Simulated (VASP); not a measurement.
CdPt, 2 atoms in the cell. Symmetry: P4/mmm, No. 123, tetragonal system. The conventional cell has a = 2.985 Å, b = 2.985 Å, c = 3.846 Å, α = 90.00°, β = 90.00°, γ = 90.00°. Cd (site symmetry 4/mmm) is surrounded by 8 Pt at 2.86 Å and 4 Cd at 2.99 Å. Around Pt (site symmetry 4/mmm) lie 8 Cd at 2.86 Å and 4 Pt at 2.99 Å. The cell comes from a database or a generator and needn't be the stable form of this composition.

- Program: VASP 6.6.1
- Task: single point
- Functional: PBE
- Dispersion: D4
- Potentials or basis: VASP PAW PBE potentials, release 64 (Cd, Pt)
- Cutoff: 520 eV
- k mesh: 9 × 9 × 7
- Occupations: fermi-dirac, width 0.1 eV
- Spin: no spin polarisation
- Dipole correction: no
- Further INCAR settings: ALGO = Normal; EDIFF = 1e-06; NBANDS = 18

Potentials or basis: VASP PAW PBE potentials, release 64 (Cd, Pt).

Command:

```sh
$ cat potpaw_PBE.64/Cd/POTCAR potpaw_PBE.64/Pt/POTCAR > POTCAR
$ mpirun -np 1 vasp_std > vasp.out
```

Hardware: 1 thread of Intel(R) Xeon(R) Platinum 8488C (Sapphire Rapids), on a shared host.

Task: Estimate the wall time of this run.

Result: Run time: 20 s on 1 thread of Intel(R) Xeon(R) Platinum 8488C (Sapphire Rapids) (shared host), peak memory 0.17 GiB. Counts: scf iterations 12, k points 60.
